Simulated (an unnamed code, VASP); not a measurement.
# SnS in two plane-wave programs

Wanted: the spread between two codes on one cell, functional and k mesh. Of the first pair: The structure shown is the end of the unnamed-code relaxation below.

Calculated with the unnamed code; plane waves, with VASP 6.6.1 beside it; PBEsol with D3(BJ).

## 1. The structure

It takes space group Pnma (No. 62, orthorhombic). The conventional cell has a = 10.665 Å, b = 3.883 Å, c = 3.938 Å, α = 90.00°, β = 90.00°, γ = 90.00°. Nearest to S lie 5 Sn at 2.57 to 2.87 Å. Sn has 5 S at 2.57 to 2.87 Å nearest. Farther neighbours and most contacts between anions are not listed.

Structure file:

```cif
data_structure
_symmetry_space_group_name_H-M 'P 1'
_symmetry_Int_Tables_number 1
_cell_length_a 10.6646
_cell_length_b 3.8828
_cell_length_c 3.9383
_cell_angle_alpha 90.000
_cell_angle_beta 90.000
_cell_angle_gamma 90.000
_cell_volume 163.08
loop_
_atom_site_label
_atom_site_type_symbol
_atom_site_fract_x
_atom_site_fract_y
_atom_site_fract_z
_atom_site_occupancy
S1 S 0.85775 0.25000 0.48506 1
S2 S 0.64225 0.75000 0.98506 1
S3 S 0.35775 0.25000 0.01494 1
S4 S 0.14225 0.75000 0.51494 1
Sn5 Sn 0.11694 0.25000 0.04747 1
Sn6 Sn 0.38306 0.75000 0.54747 1
Sn7 Sn 0.61694 0.25000 0.45253 1
Sn8 Sn 0.88306 0.75000 0.95253 1
```

## 2. The unnamed code: relaxation, PBEsol with D3(BJ)

The unnamed code runs on its PAW soft_1 files.

This run makes the geometry at which the two programs are then compared.

Contents of input.yaml:

```yaml
crystal:
  lattice:
    - [10.6351320289, 0.0, 0.0]
    - [0.0, 3.8799626253, 0.0]
    - [0.0, 0.0, 3.952067957]
  atoms:
    - { symbol: S, position: [0.8572019001, 0.25, 0.4807876918] }
    - { symbol: S, position: [0.6427980999, 0.75, 0.9807876918] }
    - { symbol: S, position: [0.3572019001, 0.25, 0.0192123082] }
    - { symbol: S, position: [0.1427980999, 0.75, 0.5192123082] }
    - { symbol: Sn, position: [0.1167937311, 0.25, 0.0646027008] }
    - { symbol: Sn, position: [0.3832062689, 0.75, 0.5646027008] }
    - { symbol: Sn, position: [0.6167937311, 0.25, 0.4353972992] }
    - { symbol: Sn, position: [0.8832062689, 0.75, 0.9353972992] }
kpoints:
  mp_grid: { grid: [4, 8, 8] }
hamiltonian:
  xc: pbesol
  dispersion: d3bj
  pseudopotentials: { kind: paw, paw: { folder: soft_1 }, xc_functional: pbe }
scf:
  occupations: { method: gaussian, width: 0.02 }
output:
  forces: true
  stress: true
  eigenvalues: true
relax:
  adjacent_minimum: "off"
  f_tol: 0.001
  max_steps: 60
  cell: { stress_tol: 0.01, fix: [volume] }
```

Command:

```
> dft run input.yaml --threads 4 --pin off --max-ram 16384MiB --backend cpu --events-out ev --progress --plain --runs-dir out
```

Numbers of over 12 decimals in the logs are rounded to 6 here.

Log:

```text
Engine: dft, x86_64-unknown-linux-gnu
Pseudopotentials: kind: paw
Pseudopotential: S, paw, valence charge 6, recommended cutoff 420 eV (normal), soft_1/S.paw
Pseudopotential: Sn, paw, valence charge 14, recommended cutoff 420 eV (normal), soft_1/Sn.paw
Functional definition: PBEsol
  exchange = pbesol_x
  correlation = pbesol_c
Crystal: 8 atoms, lattice volume = 163.078 Å³
Basis set: ecut = 420 eV, 3195 PW (Γ), exchange–correlation on 144×54×54 points (8 copies of the dense FFT grid, shifted against one another)
Bands: 48, of which v1, the nominal top of the filled ones, is band 40 counted from 1 (39 counted from 0)
Symmetry: 8 space group operations
Space group: Pnma (ITA 62), of the structure as read, at distance tolerance 5.5e-5 Å
k-points: 75 of 256
Non-local potential: S, projectors of the file, l = 0: 2, l = 1: 2, l = 2: 1
Non-local potential: Sn, projectors of the file, l = 0: 2, l = 1: 2, l = 2: 2, l = 3: 1
PAW form: soft (Blöchl's): semilocal exchange-correlation on the pseudo side does not see the compensation charge
PAW frozen core: S, regenerated for the run's functional, and the local potential with it (the file was generated under x = pbe(κ = 0.804, μ = 0.219515), c = pbe(β = 0.066725))
PAW frozen core: Sn, regenerated for the run's functional, and the local potential with it (the file was generated under x = pbe(κ = 0.804, μ = 0.219515), c = pbe(β = 0.066725))
PAW one-centre angular grid: S, 110 points (default); XC on 64 Gauss nodes
PAW one-centre angular grid: Sn, 590 points (default); XC on 64 Gauss nodes
Initial density: superposition of atomic densities (chi_scale 0.1, normalization cell, long waves kept (reshape's long-wave potential 0.01 eV rms))
Initial wavefunctions: pseudopotential atomic-orbital guess
Functional: x = pbesol(κ = 0.804, μ = 0.123457), c = pbesol(β = 0.046)
SCF iter   1: F=—  HF=-27345.504609 eV  |F-HF|=—  |Δ(HF+E_count)|=         —  Δρ=2.24e-2  dr2=9.91e-1  ethr=3.10e-3  ⟨swp⟩=8.1  Hψ=15529  notcnv=0
preconditioner: auto → Resta (q_TF=auto, 2.423 Å⁻¹)  ε∞=3.4  [insulator: Δε(μ)=0.063 eV  Ē_g=16.681 eV  σ=0.020 eV  W_gap=0.53  n_scr=48 (ndim 8)  ℏωp=26.0 eV  f_vac=0.000  D(μ)=0.51/eV (n_scr^D=2)  ε∞_Penn≈3.4]
SCF iter   2: F=—  HF=-27345.296102 eV  |F-HF|=—  |Δ(HF+E_count)|=   2.09e-1  Δρ=1.16e-2  dr2=2.06e-1  ethr=1.24e-3  ⟨swp⟩=3.5  Hψ=7664  notcnv=0  defer=221
SCF iter   3: F=—  HF=-27345.262323 eV  |F-HF|=—  |Δ(HF+E_count)|=   3.38e-2  Δρ=2.76e-3  dr2=1.09e-2  ethr=2.57e-4  ⟨swp⟩=3.2  Hψ=6509  notcnv=0  defer=221
SCF iter   4: F=—  HF=-27345.262139 eV  |F-HF|=—  |Δ(HF+E_count)|=   1.83e-4  Δρ=4.72e-4  dr2=3.66e-4  ethr=1.37e-5  ⟨swp⟩=3.0  Hψ=6764  notcnv=0  defer=221
SCF iter   5: F=—  HF=-27345.262193 eV  |F-HF|=—  |Δ(HF+E_count)|=   5.41e-5  Δρ=1.62e-4  dr2=4.46e-5  ethr=4.57e-7  ⟨swp⟩=2.0  Hψ=6378  notcnv=0  defer=221
SCF iter   6: F=—  HF=-27345.262207 eV  |F-HF|=—  |Δ(HF+E_count)|=   1.38e-5  Δρ=4.62e-5  dr2=3.39e-6  ethr=5.58e-8  ⟨swp⟩=3.0  Hψ=6593  notcnv=0  defer=221
SCF iter   7: F=-27345.262208 eV  HF=-27345.262208 eV  |F-HF|=1.59e-8  |Δ(HF+E_count)|=   6.63e-7  Δρ=6.24e-6  dr2=6.45e-8  ethr=1.25e-10  ⟨swp⟩=11.9  Hψ=19833  notcnv=0
SCF 1 converged in 7 iterations: F = -27345.262208 eV  dr2 = 6.45e-8
  greatest PAW one-centre occupation: 0.993 electrons in one spin orbital (limit 2), on the Sn atom at site 7 (counted from 0), in its partial waves of l = 2
relax step   1: F+E_penalty+E_count = -27345.26220789 eV  Δ(F+E_penalty+E_count) = +0.000e0 eV  max|allowed force component| = 1.021e-1 eV/Å  Δτ_max = 0.0000 Å  P = +5.459 GPa  Ω = 163.078 Å³  fix = [volume]  reactions: volume +5.459 GPa  (7 SCF iters, dr2 threshold 1.00e-7 eV, accepted)
[...]
relax step   7: F+E_penalty+E_count = -27345.26752554 eV  Δ(F+E_penalty+E_count) = -6.864e-5 eV  max|allowed force component| = 1.437e-3 eV/Å  Δτ_max = 0.0021 Å  P = +5.006 GPa  Ω = 163.078 Å³  energy of the carried Pulay correction = +1.391e-17 eV  fix = [volume]  reactions: volume +5.006 GPa  (5 SCF iters, dr2 threshold 8.11e-9 eV, accepted)
[...]
relax step   8: F+E_penalty+E_count = -27345.26752860 eV  Δ(F+E_penalty+E_count) = -3.061e-6 eV  max|allowed force component| = 3.882e-5 eV/Å  Δτ_max = 0.0005 Å  P = +5.006 GPa  Ω = 163.078 Å³  energy of the carried Pulay correction = +1.391e-17 eV  fix = [volume]  reactions: volume +5.006 GPa  (5 SCF iters, dr2 threshold 1.29e-10 eV, accepted)
[...]
relax step   9: F+E_penalty+E_count = -27345.26753008 eV  Δ(F+E_penalty+E_count) = -1.474e-6 eV  max|allowed force component| = 3.982e-5 eV/Å  Δτ_max = 0.0000 Å  P = +5.005 GPa  Ω = 163.078 Å³  fix = [volume]  reactions: volume +5.005 GPa  stress off target by 5.38e-4 GPa on what of the cell is left free  SCF on the basis re-selected at this cell (its energy is not comparable with the rows above)  (7 SCF iters)
basis re-selected at this cell: Δ(F+E_penalty+E_count) = -1.474e-6 eV, ΔP = -0.000 GPa vs the last step (what re-selecting the basis moved, of the pressure what is left beyond the Pulay correction that the steps carried, after the strain that the cell walked since its last selection, with what the two solves' SCF thresholds leave and, on support functions, any second-order correction that the steps lacked; it is no m [...]
SCF converged after 7 iterations
Free energy (F): -27345.267530 eV
Harris-Foulkes:  -27345.267530 eV  (|F-HF|=1.09e-11)
Internal energy: -27345.267442 eV  (E = F + TS)
E sigma→0 (E₀):  -27345.267486 eV
Entropy (-TS):   -0.000088 eV (-0.011 meV/atom)
Fermi energy:    11.168113 eV
--- Per-component energies (eV) ---
  E_band       = -227.208225
  E_kinetic    = 1102.152597
  E_local      = -4351.277017  (includes V_loc(G=0)·N_el)
  E_nonlocal   = 729.472366
  E_hartree    = 2139.809568
  E_xc         = -857.899747
  E_vxc        = -660.702567  (∫ρ·V_xc dr)
  E_paw        = -19549.050323  (= ΣΔE_a)
  E_vpaw       = -1326.473936  (= ΣTr[D̂ρ^β])
  E_aug_tail   = 0.001158  (compensation charges beyond the density's cutoff)
  E_ewald      = -6556.942883
  E_disp       = -2.920317  (pairwise vdW)
  E_core_change = 1.387156  (= ΣΔE_core)
  E_smearing   = -0.000088  (= −TS)
  E_closure    = -0.000000  (closes the sum)
  Σ components = -27345.267530   (vs F -27345.267530, Δ=0.00e0)
--- Forces (eV/Å), atoms counted from 1 ---
  atom   1  S     -0.00002374     0.00000000    -0.00002503
  atom   2  S      0.00002374     0.00000000    -0.00002503
  atom   3  S     -0.00002374     0.00000000     0.00002503
  atom   4  S      0.00002374     0.00000000     0.00002503
  atom   5  Sn     0.00003442     0.00000000    -0.00003982
  atom   6  Sn    -0.00003442     0.00000000    -0.00003982
  atom   7  Sn     0.00003442     0.00000000     0.00003982
  atom   8  Sn    -0.00003442     0.00000000     0.00003982
  max |Σ_I F_I| component: 0.00e0 eV/Å
--- Stress (GPa, compression-positive) ---
        5.005940       0.000000       0.000000
        0.000000       5.004869       0.000000
        0.000000       0.000000       5.005397
  P = ⅓ Tr σ = 5.0054 GPa (50.054 kbar)
--- Band table (eV; the first three rows and the last of 75) ---
  k-point 0: bands = [... 36 lower, 8.4688, 9.3088, 9.8631, 9.9293, 11.0502, 13.8645, 14.0505, 14.5687, ... 4 higher]
  k-point 1: bands = [... 36 lower, 8.5498, 9.7579, 9.7659, 9.9460, 11.1059, 13.6132, 14.0020, 14.2188, ... 4 higher]
  k-point 2: bands = [... 36 lower, 9.3329, 9.9184, 9.9210, 10.5451, 11.5996, 12.3121, 12.8117, 13.5549, ... 4 higher]
  k-point 74: bands = [... 36 lower, 8.7342, 8.7342, 8.7342, 8.7342, 13.1381, 13.1381, 13.1381, 13.1381, ... 4 higher]
--- Relaxed structure (8 steps of the walk, 7 accepted, 1 SCFs on fresh bases) ---
  F+E_penalty+E_count = -27345.26753008 eV   max|allowed force component| = 3.982e-5 eV/Å   (the final SCF, on the basis selected at the relaxed cell)
  cell:  # Å, volume = 163.0778 Å³
    - [10.664565, 0.0, 0.0]
    - [0.0, 3.882813, 0.0]
    - [0.0, 0.0, 3.938267]
  atoms:
    - { symbol: S, position: [0.857748, 0.250000, 0.485061] }
    - { symbol: S, position: [0.642252, 0.750000, 0.985061] }
    - { symbol: S, position: [0.357748, 0.250000, 0.014939] }
    - { symbol: S, position: [0.142252, 0.750000, 0.514939] }
    - { symbol: Sn, position: [0.116940, 0.250000, 0.047469] }
    - { symbol: Sn, position: [0.383060, 0.750000, 0.547469] }
    - { symbol: Sn, position: [0.616940, 0.250000, 0.452531] }
    - { symbol: Sn, position: [0.883060, 0.750000, 0.952531] }
```

Wall time 24 s (4 threads of AMD EPYC 9R45 (Zen 5), shared host); peak memory 0.84 GiB.

## 3. VASP: single point, PBEsol with D3(BJ), cell relaxed in part, pair 1

The same cell, functional, mesh and smearing now go to VASP, with its own data sets.

Lines of VASP's logs that name or quote its potential files are left out.

Contents of INCAR:

```
SYSTEM = SnS
PREC = Accurate
ENCUT = 500
EDIFF = 1E-06
NELM = 120
ISMEAR = 0
SIGMA = 0.02
LREAL = .FALSE.
ALGO = Normal
GGA = PS
IVDW = 12
NBANDS = 49
LORBIT = 11
LWAVE = .FALSE.
LCHARG = .FALSE.
ISIF = 2
LASPH = .TRUE.
GGA_COMPAT = .FALSE.
KPAR = 2
```

Contents of POSCAR:

```
SnS
1.0
   10.6645645308      0.0000000000      0.0000000000
    0.0000000000      3.8828134855      0.0000000000
    0.0000000000      0.0000000000      3.9382671777
S Sn
4 4
Direct
    0.8577484135      0.2500000000      0.4850608326
    0.6422515865      0.7500000000      0.9850608326
    0.3577484135      0.2500000000      0.0149391674
    0.1422515865      0.7500000000      0.5149391674
    0.1169401261      0.2500000000      0.0474692557
    0.3830598739      0.7500000000      0.5474692557
    0.6169401261      0.2500000000      0.4525307443
    0.8830598739      0.7500000000      0.9525307443
```

Contents of KPOINTS:

```
Automatic mesh
0
Gamma
4 8 8
0 0 0
```

Potentials, in the order of the species: S and Sn_d (PBE family, release 64).

Command:

```
> mpirun -np 2 vasp_std
```

Log:

```text
[banner, memory and clock lines left out]
running    2 mpi-ranks, on    1 nodes
 distrk:  each k-point on    1 cores,    2 groups
 distr:  one band on    1 cores,    1 groups

 POSCAR found type information on POSCAR S Sn
 POSCAR found :  2 types and       8 ions
|                                                                             |
|               ----> ADVICE to this user running VASP <----                  |
|                                                                             |
|     You enforced a specific xc type in the INCAR file but a different       |
|     [... a line on the potential file left out ...]
|     I HOPE YOU KNOW WHAT YOU ARE DOING!                                     |
|                                                                             |

 LDA part: xc-table for (Slater+PW92), standard interpolation
 POSCAR, INCAR and KPOINTS ok, starting setup
 FFT: planning ... GRIDC
 FFT: planning ... GRID_SOFT
 FFT: planning ... GRID
 WAVECAR not read
 entering main loop
       N       E                     dE             d eps       ncg     rms          rms(c)
DAV:   1     0.912113269918E+03    0.91211E+03   -0.36237E+04  7961   0.227E+03
DAV:   2     0.127157951759E+03   -0.78496E+03   -0.75978E+03  7374   0.649E+02
DAV:   3    -0.268762659583E+02   -0.15403E+03   -0.14666E+03  8621   0.218E+02
DAV:   4    -0.383602171425E+02   -0.11484E+02   -0.11277E+02  8856   0.594E+01
DAV:   5    -0.387825655869E+02   -0.42235E+00   -0.42084E+00  9038   0.118E+01    0.141E+01
DAV:   6    -0.379053573038E+02    0.87721E+00   -0.17477E+00 10297   0.787E+00    0.907E+00
DAV:   7    -0.378885136151E+02    0.16844E-01   -0.90421E-01 10580   0.420E+00    0.147E+00
DAV:   8    -0.378612350368E+02    0.27279E-01   -0.17745E-01 10026   0.268E+00    0.575E-01
DAV:   9    -0.378619547965E+02   -0.71976E-03   -0.14877E-02  8753   0.660E-01    0.171E-01
DAV:  10    -0.378619536791E+02    0.11174E-05   -0.91914E-04 10380   0.187E-01    0.601E-02
DAV:  11    -0.378619763984E+02   -0.22719E-04   -0.14390E-04  9870   0.629E-02    0.270E-02
DAV:  12    -0.378619753865E+02    0.10119E-05   -0.37653E-05 10041   0.345E-02    0.670E-03
DAV:  13    -0.378619750138E+02    0.37272E-06   -0.39922E-06  7270   0.125E-02
   1 F= -.40781459E+02 E0= -.40781415E+02  d E =-.881550E-04
```

Parts of OUTCAR (step 3):

```text
ion  position               nearest neighbor table
   1  0.858  0.250  0.485-   7 2.57   8 2.69   8 2.69   8 2.87   8 2.87   5 3.26
   2  0.642  0.750  0.985-   8 2.57   7 2.69   7 2.69   7 2.87   7 2.87   6 3.26
   3  0.358  0.250  0.015-   5 2.57   6 2.69   6 2.69   6 2.87   6 2.87   7 3.26
   4  0.142  0.750  0.515-   6 2.57   5 2.69   5 2.69   5 2.87   5 2.87   8 3.26
   5  0.117  0.250  0.047-   3 2.57   4 2.69   4 2.69   4 2.87   4 2.87   8 3.18   8 3.18   1 3.26

  LATTYP: Found a simple orthorhombic cell.
 ALAT       =     3.8828134855
 B/A-ratio  =     1.0142818326
 C/A-ratio  =     2.7466074718

 Subroutine GETGRP returns: Found  8 space group operations
 (whereof  2 operations were pure point group operations)

The static configuration has the point symmetry S_2 .
 The point group associated with its full space group is D_2h.

 Found     75 irreducible k-points:

   k-points           NKPTS =     75   k-points in BZ     NKDIM =     75   number of bands    NBANDS=     49

   dimension x,y,z NGX =    80 NGY =   28 NGZ =   30
   dimension x,y,z NGXF=   160 NGYF=   56 NGZF=   60

   ENCUT  =  500.0 eV  36.75 Ry    6.06 a.u.  19.44  7.08  7.18*2*pi/ulx,y,z

   NELECT =      80.0000    total number of electrons

 k-points in reciprocal lattice and weights: Automatic mesh
   0.00000000  0.00000000  0.00000000       0.004
   0.25000000  0.00000000  0.00000000       0.008
   0.50000000  0.00000000  0.00000000       0.004
   0.00000000  0.12500000  0.00000000       0.008
   0.25000000  0.12500000  0.00000000       0.016
   0.50000000  0.12500000  0.00000000       0.008
   0.00000000  0.25000000  0.00000000       0.008
   0.25000000  0.25000000  0.00000000       0.016
   0.50000000  0.25000000  0.00000000       0.008
[...]
0.25000000  0.50000000  0.50000000       0.008
   0.50000000  0.50000000  0.50000000       0.004

 average (electrostatic) potential at core
       1 -83.4149       2 -83.4149       3 -83.4149       4 -83.4149       5 -98.3882
       6 -98.3882       7 -98.3882       8 -98.3882

 E-fermi :   8.6825

 k-point     1 :       0.0000    0.0000    0.0000
  band No.  band energies     occupation
    ...
     37       5.9758      2.00000
     38       6.8296      2.00000
     39       7.3730      2.00000
     40       7.4397      2.00000
     41       8.5579      2.00000
     42      11.3872      0.00000
     43      11.5731      0.00000
     44      12.0886      0.00000
     45      12.1670      0.00000
     46      12.2061      0.00000
    ...

 k-point     2 :       0.2500    0.0000    0.0000
  band No.  band energies     occupation
    ...
     36       5.7252      2.00000
     37       5.8830      2.00000
     38       5.8889      2.00000
     39       7.3957      2.00000
     40       7.4419      2.00000
     41       9.6505      0.00000
     42      11.1910      0.00000
     43      11.2924      0.00000
     44      12.1921      0.00000
     45      12.2637      0.00000
    ...

 k-point     3 :       0.5000    0.0000    0.0000
  band No.  band energies     occupation
    ...
     36       5.4749      2.00000
     37       5.6343      2.00000
     38       5.6343      2.00000
     39       7.4302      2.00000
     40       7.4302      2.00000
     41      11.0362      0.00000
     42      11.0362      0.00000
     43      11.3301      0.00000
     44      11.3301      0.00000
     45      12.5472      0.00000
    ...

 Edisp (eV)   -2.91948

  Total       5.05053     5.11650     5.14704     0.00000     0.00000     0.00000
  in kB      49.61949    50.26771    50.56771     0.00000     0.00000     0.00000
  external pressure =       50.15 kB  Pullay stress =        0.00 kB

  energy-cutoff  :      500.00
  volume of cell :      163.08
      direct lattice vectors                 reciprocal lattice vectors
    10.664564531  0.000000000  0.000000000     0.093768479  0.000000000  0.000000000
     0.000000000  3.882813485  0.000000000     0.000000000  0.257545206  0.000000000
     0.000000000  0.000000000  3.938267178     0.000000000  0.000000000  0.253918781

 POSITION                                       TOTAL-FORCE (eV/Angst)
 -----------------------------------------------------------------------------------
      9.14751      0.97070      1.91030         0.002740      0.000000     -0.001646
      6.84933      2.91211      3.87943        -0.002740      0.000000     -0.001646
      3.81523      0.97070      0.05883         0.002740     -0.000000      0.001646
      1.51705      2.91211      2.02797        -0.002740      0.000000      0.001646
      1.24712      0.97070      0.18695        -0.004151      0.000000     -0.002990
      4.08517      2.91211      2.15608         0.004151     -0.000000     -0.002990
      6.57940      0.97070      1.78219        -0.004151      0.000000      0.002990
      9.41745      2.91211      3.75132         0.004151      0.000000      0.002990
 -----------------------------------------------------------------------------------
    total drift:                               -0.000000      0.000000     -0.000000

  FREE ENERGIE OF THE ION-ELECTRON SYSTEM (eV)
  ---------------------------------------------------
  free  energy   TOTEN  =       -40.7814586113 eV

  energy  without entropy=      -40.7813704563  energy(sigma->0) =      -40.78141453

 total charge
# of ion       s       p       d       tot
------------------------------------------
    1        1.353   2.341   0.000   3.694
    2        1.353   2.341   0.000   3.694
    3        1.353   2.341   0.000   3.694
    4        1.353   2.341   0.000   3.694
    5        1.332   0.814  10.044  12.190
    6        1.332   0.814  10.044  12.190
    7        1.332   0.814  10.044  12.190
    8        1.332   0.814  10.044  12.190
--------------------------------------------------
tot         10.737  12.623  40.177  63.537

[... 3 further parts left out ...]
```

The run ends at a pressure of 5.02 GPa, with forces up to 0.0051 eV/Å.

## 4. Comparison

Known differences besides the potentials themselves: the cutoff is 420 eV in the unnamed code and 500 eV in VASP; the unnamed code makes its cores anew for this functional, VASP keeps those of its PBE data sets; the unnamed code's pressure holds a Pulay correction, VASP's none. Total energies have different zeros and are not compared.

Both answers:

| quantity | unnamed code | VASP | difference |
| --- | --- | --- | --- |
| pressure (GPa) | 5.01 | 5.02 | -0.01 |

The largest component of a force difference here is 4 meV/Å.

(Continued in part 2 of 2.)

[Lines on the potential files, build, host, timing and source positions are cut from VASP's logs without a mark.]

[Logs are printed without paths, hosts, clocks, repeated set-up lines and the standing remarks that a program may print on its own settings, such as how far it seeks lower states.]

[Hosts, paths, dates, database ids (printed as entryN), source tags and the programs' standing remarks are cut or masked in the printed files.]

[VASP runs that did not converge can be left out without a line of their own.]
